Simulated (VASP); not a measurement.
# Ca3PbO (Pm-3m) in VASP: a series of runs

Runs on Ca3PbO. Level: PBEsol. Tasks: single point.

Everything below comes from runs of VASP 6.6.1. Logs are shortened: lines on timing, memory, paths and dates and some standing lists are left out, and cuts for length are marked.

### Step 1. The cell of the first run

It takes space group Pm-3m (No. 221, cubic). The conventional cell has a = 4.748 Å, b = 4.748 Å, c = 4.748 Å, α = 90.00°, β = 90.00°, γ = 90.00°. Within 3.1 Å of Ca (site symmetry 4/mmm) lie 2 O at 2.37 Å. Within 4.4 Å of Pb (site symmetry m-3m) lie 12 Ca at 3.36 Å and 8 O at 4.11 Å. Within 3.1 Å of O (site symmetry m-3m) lie 6 Ca at 2.37 Å.

### Step 2. Single point, PBEsol

File INCAR:

```
SYSTEM = Ca3PbO
PREC = Accurate
ENCUT = 520
EDIFF = 1E-6
ISMEAR = 1
SIGMA = 0.1
LREAL = .False.
LASPH = .True.
NELM = 80
ALGO = Normal
ISIF = 2
LWAVE = .False.
LCHARG = .True.
GGA = PS
LELF = .True.
LVHAR = .True.
NBANDS = 33
```

File KPOINTS:

```
regular mesh
0
Gamma
  5 5 5
  0 0 0
```

File POSCAR:

```
Ca3PbO
1.0
    4.7480538689      0.0000000000      0.0000000000
    0.0000000000      4.7480538689      0.0000000000
    0.0000000000      0.0000000000      4.7480538689
Ca Pb O
3 1 1
Direct
    0.0000000000      0.5000000000      0.5000000000
    0.5000000000      0.0000000000      0.5000000000
    0.5000000000      0.5000000000      0.0000000000
    0.0000000000      0.0000000000      0.0000000000
    0.5000000000      0.5000000000      0.5000000000
```

Potentials or basis: VASP PAW PBE potentials, release 64 (Ca_sv, Pb_d, O).

Command:

```sh
> cat potpaw_PBE.64/Ca_sv/POTCAR potpaw_PBE.64/Pb_d/POTCAR potpaw_PBE.64/O/POTCAR > POTCAR
> mpirun -np 1 vasp_std > vasp.out
```

OUTCAR:

```text
SYSTEM = Ca3PbO
   PREC = Accurate
   ENCUT = 520
   EDIFF = 1E-6
   ISMEAR = 1
   LREAL = .False.
   LASPH = .True.
   NELM = 80
   ISIF = 2
   GGA = PS

 ion  position               nearest neighbor table
   1  0.000  0.500  0.500-   5 2.37   5 2.37   4 3.36   4 3.36   4 3.36   4 3.36
   2  0.500  0.000  0.500-   5 2.37   5 2.37   4 3.36   4 3.36   4 3.36   4 3.36
   3  0.500  0.500  0.000-   5 2.37   5 2.37   4 3.36   4 3.36   4 3.36   4 3.36
   4  0.000  0.000  0.000-   1 3.36   2 3.36   3 3.36   1 3.36   2 3.36   1 3.36   3 3.36   1 3.36
                             2 3.36   3 3.36   2 3.36   3 3.36
   5  0.500  0.500  0.500-   1 2.37   2 2.37   3 2.37   3 2.37   2 2.37   1 2.37

  LATTYP: Found a simple cubic cell.
 ALAT       =     4.7480538689

  Lattice vectors:

 A1 = (   4.7480538689,   0.0000000000,   0.0000000000)
 A2 = (   0.0000000000,   4.7480538689,   0.0000000000)
 A3 = (   0.0000000000,   0.0000000000,   4.7480538689)

Analysis of symmetry for initial positions (statically):
=====================================================================
 Subroutine PRICEL returns:
 Original cell was already a primitive cell.

 Routine SETGRP: Setting up the symmetry group for a
 simple cubic supercell.

 Subroutine GETGRP returns: Found 48 space group operations
 (whereof 48 operations were pure point group operations)
 out of a pool of 48 trial point group operations.

The static configuration has the point symmetry O_h .

Analysis of symmetry for dynamics (positions and initial velocities):
=====================================================================
 Subroutine PRICEL returns:
 Original cell was already a primitive cell.

 Routine SETGRP: Setting up the symmetry group for a
 simple cubic supercell.

 Subroutine GETGRP returns: Found 48 space group operations
 (whereof 48 operations were pure point group operations)
 out of a pool of 48 trial point group operations.

The dynamic configuration has the point symmetry O_h .

 Subroutine INISYM returns: Found 48 space group operations
 (whereof 48 operations are pure point group operations),
 and found     1 'primitive' translations

----------------------------------------------------------------------------------------

                                     Primitive cell

  volume of cell :     107.0402

  direct lattice vectors                    reciprocal lattice vectors
     4.748053869  0.000000000  0.000000000     0.210612606  0.000000000  0.000000000
     0.000000000  4.748053869  0.000000000     0.000000000  0.210612606  0.000000000
     0.000000000  0.000000000  4.748053869     0.000000000  0.000000000  0.210612606

  length of vectors
     4.748053869  4.748053869  4.748053869     0.210612606  0.210612606  0.210612606

  position of ions in fractional coordinates (direct lattice)
     0.000000000  0.500000000  0.500000000
     0.500000000  0.000000000  0.500000000
     0.500000000  0.500000000  0.000000000
     0.000000000  0.000000000  0.000000000
     0.500000000  0.500000000  0.500000000

  ion indices of the primitive-cell ions
   primitive index   ion index
                 1           1
                 2           2
                 3           3
                 4           4
                 5           5

----------------------------------------------------------------------------------------

 KPOINTS: regular mesh

Automatic generation of k-mesh.
 Grid dimensions read from file:
 generate k-points for:    5    5    5

 Generating k-lattice:

  Cartesian coordinates                     Fractional coordinates (reciprocal lattice)
     0.042122521  0.000000000  0.000000000     0.200000000  0.000000000  0.000000000
     0.000000000  0.042122521  0.000000000     0.000000000  0.200000000  0.000000000
     0.000000000  0.000000000  0.042122521     0.000000000  0.000000000  0.200000000

  Length of vectors
     0.042122521  0.042122521  0.042122521

  Shift w.r.t. Gamma in fractional coordinates (k-lattice)
     0.000000000  0.000000000  0.000000000

 Subroutine IBZKPT returns following result:
 ===========================================

 Found     10 irreducible k-points:

 Following reciprocal coordinates:
            Coordinates               Weight
  0.000000  0.000000  0.000000      1.000000
  0.200000  0.000000  0.000000      6.000000
  0.400000  0.000000  0.000000      6.000000
  0.200000  0.200000  0.000000     12.000000
  0.400000  0.200000  0.000000     24.000000
  0.400000  0.400000  0.000000     12.000000
  0.200000  0.200000  0.200000      8.000000
  0.400000  0.200000  0.200000     24.000000
  0.400000  0.400000  0.200000     24.000000
  0.400000  0.400000  0.400000      8.000000
   k-points           NKPTS =     10   k-points in BZ     NKDIM =     10   number of bands    NBANDS=     33
   number of dos      NEDOS =    301   number of ions     NIONS =      5
   total plane-waves  NPLWV =  46656
   dimension x,y,z NGX =    36 NGY =   36 NGZ =   36
   dimension x,y,z NGXF=    72 NGYF=   72 NGZF=   72
   ions per type =               3   1   1
   NGX,Y,Z   is equivalent  to a cutoff of  12.60, 12.60, 12.60 a.u.
   NGXF,Y,Z  is equivalent  to a cutoff of  25.21, 25.21, 25.21 a.u.
 SYSTEM =  Ca3PbO
   PREC   = accura    normal or accurate (medium, high low for compatibility)
   ISTART =      0    job   : 0-new  1-cont  2-samecut
   ICHARG =      2    charge: 1-file 2-atom 10-const
   ISPIN  =      1    spin polarized calculation?
   LNONCOLLINEAR =      F non collinear calculations
   LSORBIT =      F    spin-orbit coupling
   LASPH  =      T    aspherical Exc in radial PAW
   ENCUT  =  520.0 eV  38.22 Ry    6.18 a.u.   8.83  8.83  8.83*2*pi/ulx,y,z
   NELM   =     80;   NELMIN=  2; NELMDL= -5     # of ELM steps
   EDIFF  = 0.1E-05   stopping-criterion for ELM
   LREAL  =      F    real-space projection
   EDIFFG = 0.1E-04   stopping-criterion for IOM
   NSW    =      0    number of steps for IOM
   IBRION =     -1    ionic relax: 0-MD 1-quasi-New 2-CG
   NFREE  =      0    steps in history (QN), initial steepest desc. (CG)
   ISIF   =      2    stress and relaxation
   ISYM   =      2    0-nonsym 1-usesym 2-fastsym
   POTIM  = 0.5000    time-step for ionic-motion
   TEBEG  =    0.0;   TEEND  =   0.0 temperature during run
   PSTRESS=    0.0 pullay stress
   NELECT =      50.0000    total number of electrons
   NUPDOWN=      -1.0000    fix difference up-down
   EMIN   =  10.00;   EMAX   =-10.00  energy-range for DOS
   EFERMI =   0.00;   METHOD = LEGACY
   ISMEAR =     1;   SIGMA  =   0.10  broadening in eV -4-tet -1-fermi 0-gaus
   EFERMI_NEDOS =   21; number of points for ismear=-14 and -15
   IALGO  =     38    algorithm
   IMIX   =      4    mixing-type and parameters
     AMIX     =   0.40;   BMIX     =  1.00
     AMIX_MAG =   1.60;   BMIX_MAG =  1.00
  volume/ion in A,a.u.               =      21.41       144.47
  Fermi-wavevector in a.u.,A,eV,Ry     =   1.270230  2.400388 21.952802  1.613485
  Thomas-Fermi vector in A             =   2.403229
   LORBIT       =      0    0 simple, 1 ext, 2 COOP (PROOUT), +10 PAW based schemes
   GGA     = PS    functional components
   LHFCALC =     F    Hartree Fock is set to
   AEXX    =    0.0000 exact exchange contribution
   IVDW    =     0    specifies the selected vdW correction
   LEPSILON=     F    determine dielectric tensor
   LRPA    =     F    only Hartree local field effects (RPA)
 non-spin polarized calculation
 Methfessel and Paxton  Order N= 1 SIGMA  =   0.10
  energy-cutoff  :      520.00
  volume of cell :      107.04
 maximum number of plane-waves:      2911
 NGX is ok and might be reduce to    36
   NGX = 17   NGY = 17   NGZ = 17

 number of electron      49.9999983 magnetization

 Free energy of the ion-electron system (eV)
  ---------------------------------------------------
  ext. energy  EPLUGINS =         0.00000000
  ---------------------------------------------------
  free energy    TOTEN  =       -23.69642177 eV

  energy without entropy =      -23.69639991  energy(sigma->0) =      -23.69641448

 E-fermi :   5.7201     XC(G=0): -10.1461

 val. band max:        5.5286041227   @ k =   0.0000   0.0000   0.0000
 cond. band min:       5.7337034221   @ k =   0.0000   0.0000   0.0000
 fundamental gap:      0.2050992994
 Fermi energy:         5.7201200094

 k-point     1 :       0.0000    0.0000    0.0000
  band No.  band energies     occupation
      1     -35.5273      2.00000
      2     -35.4172      2.00000
      3     -35.4172      2.00000
      4     -16.8792      2.00000
      5     -16.8792      2.00000
      6     -16.8792      2.00000
[... 25 lines left out ...]
     32       9.2856      0.00000
     33       9.2866      0.00000

 k-point     2 :       0.2000    0.0000    0.0000
  band No.  band energies     occupation
      1     -35.5179      2.00000
      2     -35.4262      2.00000
      3     -35.4171      2.00000
      4     -16.8848      2.00000
      5     -16.8553      2.00000
      6     -16.8553      2.00000
[... 25 lines left out ...]
     32       9.0076      0.00000
     33       9.5337      0.00000

 k-point     3 :       0.4000    0.0000    0.0000
  band No.  band energies     occupation
      1     -35.4964      2.00000
      2     -35.4471      2.00000
      3     -35.4169      2.00000
      4     -16.8922      2.00000
      5     -16.8064      2.00000
      6     -16.8064      2.00000
[... 25 lines left out ...]
     32       8.5374      0.00000
     33       9.3854      0.00000

 k-point     4 :       0.2000    0.2000    0.0000
  band No.  band energies     occupation
      1     -35.5093      2.00000
      2     -35.4294      2.00000
      3     -35.4219      2.00000
      4     -16.9822      2.00000
      5     -16.8303      2.00000
      6     -16.7700      2.00000
[... 169 lines left out ...]
     32       9.2058      0.00000
     33       9.4285      0.00000

 k-point     9 :       0.4000    0.4000    0.2000
  band No.  band energies     occupation
      1     -35.4676      2.00000
      2     -35.4490      2.00000
      3     -35.4414      2.00000
      4     -17.3771      2.00000
      5     -16.8036      2.00000
      6     -16.7335      2.00000
[... 25 lines left out ...]
     32       8.8675      0.00000
     33       9.3091      0.00000

 k-point    10 :       0.4000    0.4000    0.4000
  band No.  band energies     occupation
      1     -35.4593      2.00000
      2     -35.4488      2.00000
      3     -35.4488      2.00000
      4     -17.5447      2.00000
      5     -16.8032      2.00000
      6     -16.7958      2.00000
[... 25 lines left out ...]
     32       9.0414      0.00000
     33       9.7171      0.00000

------------------------ aborting loop because EDIFF is reached ----------------------------------------

  FORCE on cell =-STRESS in cart. coord.  units (eV):
  Direction    XX          YY          ZZ          XY          YZ          ZX
  --------------------------------------------------------------------------------------
  -------------------------------------------------------------------------------------
  Total        1.4360321      1.4360321      1.4360321      0.0000000      0.0000000     -0.0000000
  in kB       21.4945230     21.4945230     21.4945230      0.0000000      0.0000000     -0.0000000
  external PRESSURE =      21.4945230 kB  Pullay stress =       0.0000000 kB

 VOLUME and BASIS-vectors are now :
 -----------------------------------------------------------------------------
  energy-cutoff  :      520.00
  volume of cell :      107.04
      direct lattice vectors                 reciprocal lattice vectors
     4.748053869  0.000000000  0.000000000     0.210612606  0.000000000  0.000000000
     0.000000000  4.748053869  0.000000000     0.000000000  0.210612606  0.000000000
     0.000000000  0.000000000  4.748053869     0.000000000  0.000000000  0.210612606

 POSITION                                       TOTAL-FORCE (eV/Angst)
 -----------------------------------------------------------------------------------
      0.00000      2.37403      2.37403         0.000000      0.000000      0.000000
      2.37403      0.00000      2.37403         0.000000      0.000000      0.000000
      2.37403      2.37403      0.00000         0.000000      0.000000      0.000000
      0.00000      0.00000      0.00000         0.000000      0.000000      0.000000
      2.37403      2.37403      2.37403         0.000000      0.000000      0.000000
 -----------------------------------------------------------------------------------
    total drift:                                0.000000      0.000000      0.000000

  FREE ENERGIE OF THE ION-ELECTRON SYSTEM (eV)
  ---------------------------------------------------
  free  energy   TOTEN  =       -23.6964217749 eV

  energy  without entropy=      -23.6963999051  energy(sigma->0) =      -23.69641448
```

It took 37 s on 1 thread of Intel Xeon 6975P-C, shared host; peak memory 0.22 GiB.

Results:

- Free energy: -23.6964 eV
- Pressure: 2.1 GPa
- Band gap on the k mesh: zero (filled and empty bands touch)

Levels at points of the mesh, in eV from the Fermi level:
| k point | band 21 | band 22 | band 23 | band 24 | band 25 | band 26 | band 27 | band 28 | band 29 | band 30 |
| --- | --- | --- | --- | --- | --- | --- | --- | --- | --- | --- |
| (0.00, 0.00, 0.00) | -4.40 | -4.40 | -0.19 | -0.19 | 0.01 | 0.01 | 0.01 | 0.52 | 0.52 | 0.52 |

Caveat: semilocal functionals underestimate gaps, so a narrow gap can read as zero; the PAW data sets were made with another functional, which shifts forces and pressure a little; spin-orbit coupling is left out, which moves the levels of the heavy elements.

### Step 3. Single point, PBEsol

This run uses another cell than the first one, of 21.86 Å³/atom.

File INCAR:

```
ALGO = Normal
EDIFF = 1E-6
ENCUT = 520
GGA = PS
ISIF = 2
ISMEAR = 1
LASPH = T
LCHARG = F
LREAL = F
LWAVE = F
NBANDS = 33
NELM = 60
PREC = Accurate
SIGMA = 0.1
```

File KPOINTS:

```
k-points
0
Gamma
  5 5 5
```

POSCAR: that of step 2 with these lines changed.

```diff
@@ -2,5 +2,5 @@
 1.0
-    4.7480538689      0.0000000000      0.0000000000
-    0.0000000000      4.7480538689      0.0000000000
-    0.0000000000      0.0000000000      4.7480538689
+    4.7814919697      0.0000000000      0.0000000000
+    0.0000000000      4.7814919697      0.0000000000
+    0.0000000000      0.0000000000      4.7814919697
 Ca Pb O
```

Potentials or basis: VASP PAW PBE potentials, release 64 (Ca_sv, Pb_d, O).

Command:

```sh
> cat potpaw_PBE.64/Ca_sv/POTCAR potpaw_PBE.64/Pb_d/POTCAR potpaw_PBE.64/O/POTCAR > POTCAR
> mpirun -np 1 vasp_std > vasp.out
```

It took 33 s on 1 thread of Intel Xeon 6975P-C, shared host; peak memory 0.21 GiB.

It converged, with:

```yaml
Free_energy: -23.7187 eV
Pressure: 0.8 GPa
Band_gap_on_the_k_mesh: zero (filled and empty bands touch)
```

Levels at points of the mesh, in eV from the Fermi level:
```csv
k point,band 21,band 22,band 23,band 24,band 25,band 26,band 27,band 28,band 29,band 30
"(0.00, 0.00, 0.00)",-4.35,-4.35,-0.16,-0.16,0.01,0.01,0.01,0.56,0.56,0.56
```

Caveat: semilocal functionals underestimate gaps, so a narrow gap can read as zero; the PAW data sets were made with another functional, which shifts forces and pressure a little; spin-orbit coupling is left out, which moves the levels of the heavy elements.

### Step 4. Single point, PBEsol

This run uses another cell than the first one, of 22.32 Å³/atom.

File INCAR:

```
SYSTEM = Ca3PbO
PREC = Accurate ; ENCUT = 520
EDIFF = 1E-7 ; ISMEAR = 1
SIGMA = 0.1 ; LREAL = .False.
LASPH = .True. ; NELM = 100
ALGO = Normal ; ISIF = 2
LWAVE = .False. ; LCHARG = .False.
GGA = PS ; NBANDS = 33
```

File KPOINTS:

```
Automatic mesh
0
Gamma
  5 5 5
  0 0 0
```

POSCAR: that of step 3 with these lines changed.

```diff
@@ -2,5 +2,5 @@
 1.0
-    4.7814919697      0.0000000000      0.0000000000
-    0.0000000000      4.7814919697      0.0000000000
-    0.0000000000      0.0000000000      4.7814919697
+    4.8144688185      0.0000000000      0.0000000000
+    0.0000000000      4.8144688185      0.0000000000
+    0.0000000000      0.0000000000      4.8144688185
 Ca Pb O
```

Command:

```sh
> cat potpaw_PBE.64/Ca_sv/POTCAR potpaw_PBE.64/Pb_d/POTCAR potpaw_PBE.64/O/POTCAR > POTCAR
> mpirun -np 1 vasp_std > vasp.out
```

Wall time 36 s (1 thread of Intel Xeon 6975P-C, shared host); peak memory 0.22 GiB.

It converged, with:

- Free energy: -23.7229 eV
- Pressure: -0.4 GPa
- Band gap on the k mesh: zero (filled and empty bands touch)

Levels at points of the mesh, in eV from the Fermi level:
| k point | band 21 | band 22 | band 23 | band 24 | band 25 | band 26 | band 27 | band 28 | band 29 | band 30 |
| --- | --- | --- | --- | --- | --- | --- | --- | --- | --- | --- |
| (0.00, 0.00, 0.00) | -4.30 | -4.30 | -0.12 | -0.12 | 0.02 | 0.02 | 0.02 | 0.61 | 0.61 | 0.61 |

Caveat: semilocal functionals underestimate gaps, so a narrow gap can read as zero; the PAW data sets were made with another functional, which shifts forces and pressure a little; spin-orbit coupling is left out, which moves the levels of the heavy elements.

### Step 5. Single point, PBEsol

This run uses another cell than the first one, of 22.77 Å³/atom.

File INCAR:

```
SYSTEM = Ca3PbO
PREC = Accurate
ENCUT = 520
EDIFF = 1E-6
ISMEAR = 1
SIGMA = 0.1
LREAL = .FALSE.
LASPH = .TRUE.
NELM = 80
ALGO = Normal
ISIF = 2
LWAVE = .FALSE.
LCHARG = .FALSE.
GGA = PS
NBANDS = 33
```

File KPOINTS:

```
regular mesh
0
G
  5 5 5
  0 0 0
```

POSCAR: that of step 4 with these lines changed.

```diff
@@ -2,5 +2,5 @@
 1.0
-    4.8144688185      0.0000000000      0.0000000000
-    0.0000000000      4.8144688185      0.0000000000
-    0.0000000000      0.0000000000      4.8144688185
+    4.8470000000      0.0000000000      0.0000000000
+    0.0000000000      4.8470000000      0.0000000000
+    0.0000000000      0.0000000000      4.8470000000
 Ca Pb O
```

Command:

```sh
> cat potpaw_PBE.64/Ca_sv/POTCAR potpaw_PBE.64/Pb_d/POTCAR potpaw_PBE.64/O/POTCAR > POTCAR
> mpirun -np 1 vasp_std > vasp.out
```

Wall time 32 s (1 thread of Intel Xeon 6975P-C, shared host); peak memory 0.22 GiB.

Results (log left out):

```
Free energy            : -23.7109 eV
Pressure               : -1.5 GPa
Band gap on the k mesh : zero (filled and empty bands touch)
```

Levels at points of the mesh, in eV from the Fermi level:
```tsv
k point	band 21	band 22	band 23	band 24	band 25	band 26	band 27	band 28	band 29	band 30
(0.00, 0.00, 0.00)	-4.25	-4.25	-0.09	-0.09	0.02	0.02	0.02	0.64	0.64	0.64
```

Caveat: semilocal functionals underestimate gaps, so a narrow gap can read as zero; the PAW data sets were made with another functional, which shifts forces and pressure a little; spin-orbit coupling is left out, which moves the levels of the heavy elements.

### Step 6. The runs side by side

| cell | gap on the mesh (eV) | pressure (GPa) |
| --- | --- | --- |
| a = 4.748 Å, 5 atoms | none | 2.1 |
| a = 4.781 Å, 5 atoms | none | 0.8 |
| a = 4.814 Å, 5 atoms | none | -0.4 |
| a = 4.847 Å, 5 atoms | none | -1.5 |

Alike in all rows: task single point; level PBEsol; potentials or basis VASP PAW PBE potentials, release 64 (Ca_sv, Pb_d, O); no spin polarisation; k mesh 5 × 5 × 5; cutoff (eV) 520; smearing methfessel-paxton 0.1 eV.

Caveats: semilocal functionals underestimate gaps, so a narrow gap can read as zero; the PAW data sets were made with another functional, which shifts forces and pressure a little; spin-orbit coupling is left out, which moves the levels of the heavy elements.

Total energies depend on the potentials used, so only differences within one code and one set of settings carry meaning.
